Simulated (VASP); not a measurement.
# YIn (Pm-3m) in VASP: notebook, part 2 of 2

VASP 6.6.1.

## Step 4: Single point, PBEsol

This run uses another cell than the first one, of 25.39 Å³/atom.

INCAR reads:

```
PREC = Accurate ; ENCUT = 520
EDIFF = 1E-6 ; ISMEAR = 1
SIGMA = 0.1 ; LREAL = False
LASPH = True ; NELM = 80
ALGO = Normal ; ISIF = 2
LWAVE = False ; LCHARG = True
GGA = PS ; LELF = True
LVHAR = True ; NBANDS = 19
```

KPOINTS reads:

```
regular mesh
0
Gamma
  6 6 6
```

POSCAR reads:

```
YIn
1.0
    3.7029601329      0.0000000000      0.0000000000
    0.0000000000      3.7029601329      0.0000000000
    0.0000000000      0.0000000000      3.7029601329
Y In
1 1
Direct
    0.5000000000      0.5000000000      0.5000000000
    0.0000000000      0.0000000000      0.0000000000
```

Potentials or basis: VASP PAW PBE potentials, release 64 (Y_sv, In_d).

Started as:

```console
$ cat potpaw_PBE.64/Y_sv/POTCAR potpaw_PBE.64/In_d/POTCAR > POTCAR
$ mpirun -np 1 vasp_std > vasp.out
```

OUTCAR:

```text
PREC = Accurate
   ENCUT = 520
   EDIFF = 1E-6
   ISMEAR = 1
   LREAL = False
   LASPH = True
   NELM = 80
   ISIF = 2
   GGA = PS

 ion  position               nearest neighbor table
   1  0.500  0.500  0.500-   2 3.21   2 3.21   2 3.21   2 3.21   2 3.21   2 3.21   2 3.21   2 3.21

   2  0.000  0.000  0.000-   1 3.21   1 3.21   1 3.21   1 3.21   1 3.21   1 3.21   1 3.21   1 3.21

  LATTYP: Found a simple cubic cell.
 ALAT       =     3.7029601329

  Lattice vectors:

 A1 = (   3.7029601329,   0.0000000000,   0.0000000000)
 A2 = (   0.0000000000,   3.7029601329,   0.0000000000)
 A3 = (   0.0000000000,   0.0000000000,   3.7029601329)

Analysis of symmetry for initial positions (statically):
=====================================================================
 Subroutine PRICEL returns:
 Original cell was already a primitive cell.

 Routine SETGRP: Setting up the symmetry group for a
 simple cubic supercell.

 Subroutine GETGRP returns: Found 48 space group operations
 (whereof 48 operations were pure point group operations)
 out of a pool of 48 trial point group operations.

The static configuration has the point symmetry O_h .

Analysis of symmetry for dynamics (positions and initial velocities):
=====================================================================
 Subroutine PRICEL returns:
 Original cell was already a primitive cell.

 Routine SETGRP: Setting up the symmetry group for a
 simple cubic supercell.

 Subroutine GETGRP returns: Found 48 space group operations
 (whereof 48 operations were pure point group operations)
 out of a pool of 48 trial point group operations.

The dynamic configuration has the point symmetry O_h .

 Subroutine INISYM returns: Found 48 space group operations
 (whereof 48 operations are pure point group operations),
 and found     1 'primitive' translations

----------------------------------------------------------------------------------------

                                     Primitive cell

  volume of cell :      50.7747

  direct lattice vectors                    reciprocal lattice vectors
     3.702960133  0.000000000  0.000000000     0.270054217  0.000000000  0.000000000
     0.000000000  3.702960133  0.000000000     0.000000000  0.270054217  0.000000000
     0.000000000  0.000000000  3.702960133     0.000000000  0.000000000  0.270054217

  length of vectors
     3.702960133  3.702960133  3.702960133     0.270054217  0.270054217  0.270054217

  position of ions in fractional coordinates (direct lattice)
     0.500000000  0.500000000  0.500000000
     0.000000000  0.000000000  0.000000000

  ion indices of the primitive-cell ions
   primitive index   ion index
                 1           1
                 2           2

----------------------------------------------------------------------------------------

 KPOINTS: regular mesh

Automatic generation of k-mesh.
 Grid dimensions read from file:
 generate k-points for:    6    6    6

 Generating k-lattice:

  Cartesian coordinates                     Fractional coordinates (reciprocal lattice)
     0.045009036  0.000000000  0.000000000     0.166666667  0.000000000  0.000000000
     0.000000000  0.045009036  0.000000000     0.000000000  0.166666667  0.000000000
     0.000000000  0.000000000  0.045009036     0.000000000  0.000000000  0.166666667

  Length of vectors
     0.045009036  0.045009036  0.045009036

  Shift w.r.t. Gamma in fractional coordinates (k-lattice)
     0.000000000  0.000000000  0.000000000

 Subroutine IBZKPT returns following result:
 ===========================================

 Found     20 irreducible k-points:

 Following reciprocal coordinates:
            Coordinates               Weight
  0.000000  0.000000  0.000000      1.000000
  0.166667  0.000000  0.000000      6.000000
  0.333333  0.000000  0.000000      6.000000
  0.500000  0.000000  0.000000      3.000000
  0.166667  0.166667  0.000000     12.000000
  0.333333  0.166667  0.000000     24.000000
[... 12 lines left out ...]
  0.500000  0.500000  0.333333      6.000000
  0.500000  0.500000  0.500000      1.000000
   k-points           NKPTS =     20   k-points in BZ     NKDIM =     20   number of bands    NBANDS=     19
   number of dos      NEDOS =    301   number of ions     NIONS =      2
   total plane-waves  NPLWV =  21952
   dimension x,y,z NGX =    28 NGY =   28 NGZ =   28
   dimension x,y,z NGXF=    56 NGYF=   56 NGZF=   56
   ions per type =               1   1
   NGX,Y,Z   is equivalent  to a cutoff of  12.57, 12.57, 12.57 a.u.
   NGXF,Y,Z  is equivalent  to a cutoff of  25.14, 25.14, 25.14 a.u.
 SYSTEM =  unknown system
   PREC   = accura    normal or accurate (medium, high low for compatibility)
   ISTART =      0    job   : 0-new  1-cont  2-samecut
   ICHARG =      2    charge: 1-file 2-atom 10-const
   ISPIN  =      1    spin polarized calculation?
   LNONCOLLINEAR =      F non collinear calculations
   LSORBIT =      F    spin-orbit coupling
   LASPH  =      T    aspherical Exc in radial PAW
   ENCUT  =  520.0 eV  38.22 Ry    6.18 a.u.   6.89  6.89  6.89*2*pi/ulx,y,z
   NELM   =     80;   NELMIN=  2; NELMDL= -5     # of ELM steps
   EDIFF  = 0.1E-05   stopping-criterion for ELM
   LREAL  =      F    real-space projection
   EDIFFG = 0.1E-04   stopping-criterion for IOM
   NSW    =      0    number of steps for IOM
   IBRION =     -1    ionic relax: 0-MD 1-quasi-New 2-CG
   NFREE  =      0    steps in history (QN), initial steepest desc. (CG)
   ISIF   =      2    stress and relaxation
   ISYM   =      2    0-nonsym 1-usesym 2-fastsym
   POTIM  = 0.5000    time-step for ionic-motion
   TEBEG  =    0.0;   TEEND  =   0.0 temperature during run
   PSTRESS=    0.0 pullay stress
   NELECT =      24.0000    total number of electrons
   NUPDOWN=      -1.0000    fix difference up-down
   EMIN   =  10.00;   EMAX   =-10.00  energy-range for DOS
   EFERMI =   0.00;   METHOD = LEGACY
   ISMEAR =     1;   SIGMA  =   0.10  broadening in eV -4-tet -1-fermi 0-gaus
   EFERMI_NEDOS =   21; number of points for ismear=-14 and -15
   IALGO  =     38    algorithm
   IMIX   =      4    mixing-type and parameters
     AMIX     =   0.40;   BMIX     =  1.00
     AMIX_MAG =   1.60;   BMIX_MAG =  1.00
  volume/ion in A,a.u.               =      25.39       171.32
  Fermi-wavevector in a.u.,A,eV,Ry     =   1.275253  2.409878 22.126735  1.626269
  Thomas-Fermi vector in A             =   2.407975
   LORBIT       =      0    0 simple, 1 ext, 2 COOP (PROOUT), +10 PAW based schemes
   GGA     = PS    functional components
   LHFCALC =     F    Hartree Fock is set to
   AEXX    =    0.0000 exact exchange contribution
   IVDW    =     0    specifies the selected vdW correction
   LEPSILON=     F    determine dielectric tensor
   LRPA    =     F    only Hartree local field effects (RPA)
 non-spin polarized calculation
 Methfessel and Paxton  Order N= 1 SIGMA  =   0.10
  energy-cutoff  :      520.00
  volume of cell :       50.77
 maximum number of plane-waves:      1406
 NGX is ok and might be reduce to    28
   NGX = 13   NGY = 13   NGZ = 13

 number of electron      24.0000019 magnetization

 Free energy of the ion-electron system (eV)
  ---------------------------------------------------
  ext. energy  EPLUGINS =         0.00000000
  ---------------------------------------------------
  free energy    TOTEN  =       -10.90374629 eV

  energy without entropy =      -10.90279087  energy(sigma->0) =      -10.90342781

 E-fermi :   6.2608     XC(G=0): -10.5897

 val. band max:        6.1771721445   @ k =   0.3333   0.0000   0.0000
 cond. band min:       6.2729851081   @ k =   0.5000   0.1667   0.0000
 fundamental gap:      0.0958129636
 Fermi energy:         6.2607947232

 k-point     1 :       0.0000    0.0000    0.0000
  band No.  band energies     occupation
      1     -36.5084      2.00000
      2     -16.4519      2.00000
      3     -16.4519      2.00000
      4     -16.4519      2.00000
      5      -8.1916      2.00000
      6      -8.1916      2.00000
[... 11 lines left out ...]
     18       9.8591      0.00000
     19      13.2907      0.00000
[... 397 lines left out ...]
 k-point    20 :       0.5000    0.5000    0.5000
  band No.  band energies     occupation
      1     -36.4624      2.00000
      2     -16.6456      2.00000
      3     -16.6456      2.00000
      4     -16.6456      2.00000
      5      -8.1410      2.00000
      6      -8.1410      2.00000
[... 11 lines left out ...]
     18      11.2781      0.00000
     19      13.7548      0.00000

------------------------ aborting loop because EDIFF is reached ----------------------------------------

  FORCE on cell =-STRESS in cart. coord.  units (eV):
  Direction    XX          YY          ZZ          XY          YZ          ZX
  --------------------------------------------------------------------------------------
  -------------------------------------------------------------------------------------
  Total       -0.0235615     -0.0235615     -0.0235615     -0.0000000      0.0000000     -0.0000000
  in kB       -0.7434753     -0.7434753     -0.7434753     -0.0000000      0.0000000     -0.0000000
  external PRESSURE =      -0.7434753 kB  Pullay stress =       0.0000000 kB

 VOLUME and BASIS-vectors are now :
 -----------------------------------------------------------------------------
  energy-cutoff  :      520.00
  volume of cell :       50.77
      direct lattice vectors                 reciprocal lattice vectors
     3.702960133  0.000000000  0.000000000     0.270054217  0.000000000  0.000000000
     0.000000000  3.702960133  0.000000000     0.000000000  0.270054217  0.000000000
     0.000000000  0.000000000  3.702960133     0.000000000  0.000000000  0.270054217

 POSITION                                       TOTAL-FORCE (eV/Angst)
 -----------------------------------------------------------------------------------
      1.85148      1.85148      1.85148         0.000000      0.000000      0.000000
      0.00000      0.00000      0.00000         0.000000      0.000000      0.000000
 -----------------------------------------------------------------------------------
    total drift:                               -0.000000      0.000000      0.000000

  FREE ENERGIE OF THE ION-ELECTRON SYSTEM (eV)
  ---------------------------------------------------
  free  energy   TOTEN  =       -10.9037462862 eV

  energy  without entropy=      -10.9027908692  energy(sigma->0) =      -10.90342781
```

It took 37 s on 1 thread of Intel Xeon 8259CL, shared host; peak memory 0.18 GiB.

Results:

| Item | Value |
| --- | --- |
| Free energy | -10.9037 eV |
| Pressure | -0.1 GPa |
| Band gap on the k mesh | zero (bands 12 and 13 overlap by 2.57 eV) |

Caveat: the PAW data sets were made with another functional, which shifts forces and pressure a little; spin-orbit coupling is left out, which moves the levels of the heavy elements.

## Step 5: Relaxation of cell and atoms, PBEsol+D3(BJ)

This run uses another cell than the first one, of 27.65 Å³/atom.

INCAR reads:

```
  ALGO = Normal
  EDIFF = 1E-7
  EDIFFG = -0.005
  ENCUT = 600
  GGA = PS
  IBRION = 2
  ISIF = 3
  ISMEAR = 1
  IVDW = 12
  LASPH = T
  LCHARG = F
  LREAL = F
  LWAVE = F
  NELM = 100
  NSW = 50
  PREC = Accurate
  SIGMA = 0.1
```

KPOINTS reads:

```
k-points
0
Gamma
  6 6 6
```

POSCAR reads:

```
YIn
1.0
    3.8100000000      0.0000000000      0.0000000000
    0.0000000000      3.8100000000      0.0000000000
    0.0000000000      0.0000000000      3.8100000000
Y In
1 1
Direct
    0.5000000000      0.5000000000      0.5000000000
    0.0000000000      0.0000000000      0.0000000000
```

Started as:

```console
$ cat potpaw_PBE.64/Y_sv/POTCAR potpaw_PBE.64/In_d/POTCAR > POTCAR
$ mpirun -np 1 vasp_std > vasp.out
```

Wall time 6 min (1 thread of Intel Xeon 8259CL, shared host); peak memory 0.21 GiB.

Results (log left out):

- Free energy: -11.7826 eV
- Relaxed volume: 24.34 Å³/atom
- Relaxed cell: a = 3.651 Å, b = 3.651 Å, c = 3.651 Å, α = 90.00°, β = 90.00°, γ = 90.00°
- Space group after relaxing (to 0.1 Å): Pm-3m (No. 221)
- Energy gained by relaxing: 81.5 meV/atom
- Ionic steps: 16
- Pressure after relaxing: 0.0 GPa
- Band gap on the k mesh: zero (bands 12 and 13 overlap by 2.44 eV)
- Dispersion energy per atom: -0.448 eV

Step by step:
```tsv
step	energy change (eV)	largest force (eV/Å)	pressure (GPa)	volume (Å³)
1	0.0000	0.0000	-6.84	55.31
2	-0.1357	0.0000	3.94	46.38
3	-0.1629	0.0000	0.07	48.64
4	-0.1629	0.0000	-0.12	48.77
5	-0.1629	0.0000	-0.12	48.77
6	-0.1629	0.0000	-0.11	48.76
7	-0.1629	0.0000	-0.11	48.76
8	-0.1629	0.0000	-0.11	48.76
9	-0.1629	0.0000	-0.11	48.76
10	-0.1629	0.0000	-0.11	48.76
11	-0.1629	0.0000	-0.11	48.76
12	-0.1629	0.0000	-0.10	48.76
13	-0.1629	0.0000	-0.09	48.75
14	-0.1629	0.0000	-0.08	48.74
15	-0.1629	0.0000	-0.05	48.72
16	-0.1629	0.0000	0.02	48.67
```

Final structure:
```
Y In
1.0
     3.65120    0.00000    0.00000
     0.00000    3.65120    0.00000
     0.00000    0.00000    3.65120
Y In
1 1
Direct
  0.50000 0.50000 0.50000
  0.00000 0.00000 0.00000
```

Levels at points of the mesh, in eV from the Fermi level:
```tsv
k point	band 8	band 9	band 10	band 11	band 12	band 13	band 14	band 15	band 16
(0.00, 0.00, 0.00)	-14.36	-14.36	-8.46	-0.43	-0.43	3.22	3.22	3.22	3.78
(0.50, 0.00, 0.00)	-14.35	-14.31	-5.83	-4.36	0.01	0.62	0.62	3.80	5.01
(0.50, 0.50, 0.00)	-14.40	-14.22	-5.47	-1.50	-1.50	-0.39	2.31	2.31	5.13
(0.50, 0.50, 0.50)	-14.21	-14.21	-2.78	-2.78	-2.78	-2.42	4.16	4.16	4.16
```

Caveat: the PAW data sets were made with another functional, which shifts forces and pressure a little; spin-orbit coupling is left out, which moves the levels of the heavy elements.

## Step 6: The runs side by side

| task | level | potentials or basis | cell | cutoff (eV) | gap on the mesh (eV) | pressure (GPa) |
| --- | --- | --- | --- | --- | --- | --- |
| single point | PBEsol+D3(BJ) | VASP PAW PBE potentials, release 64 (Y_sv, In_d) | a = 3.652 Å, 2 atoms | 520 | none | -0.1 |
| single point | LDA | VASP PAW LDA potentials, release 64 (Y_sv, In_d) | a = 3.661 Å, 2 atoms | 520 | none | 0.1 |
| single point | PBEsol | VASP PAW PBE potentials, release 64 (Y_sv, In_d) | a = 3.703 Å, 2 atoms | 520 | none | -0.1 |
| relaxation of cell and atoms | PBEsol+D3(BJ) | VASP PAW PBE potentials, release 64 (Y_sv, In_d) | relaxed from a = 3.810 Å, 2 atoms | 600 | none | 0.0 |

Alike in all rows: no spin polarisation; k mesh 6 × 6 × 6; smearing methfessel-paxton 0.1 eV.

Caveats: spin-orbit coupling is left out, which moves the levels of the heavy elements; the PAW data sets were made with another functional, which shifts forces and pressure a little (at least some runs).

Total energies depend on the potentials used, so only differences within one code and one set of settings carry meaning.

The gap in the log of VASP goes by the Fermi energy; the results here count the filled bands.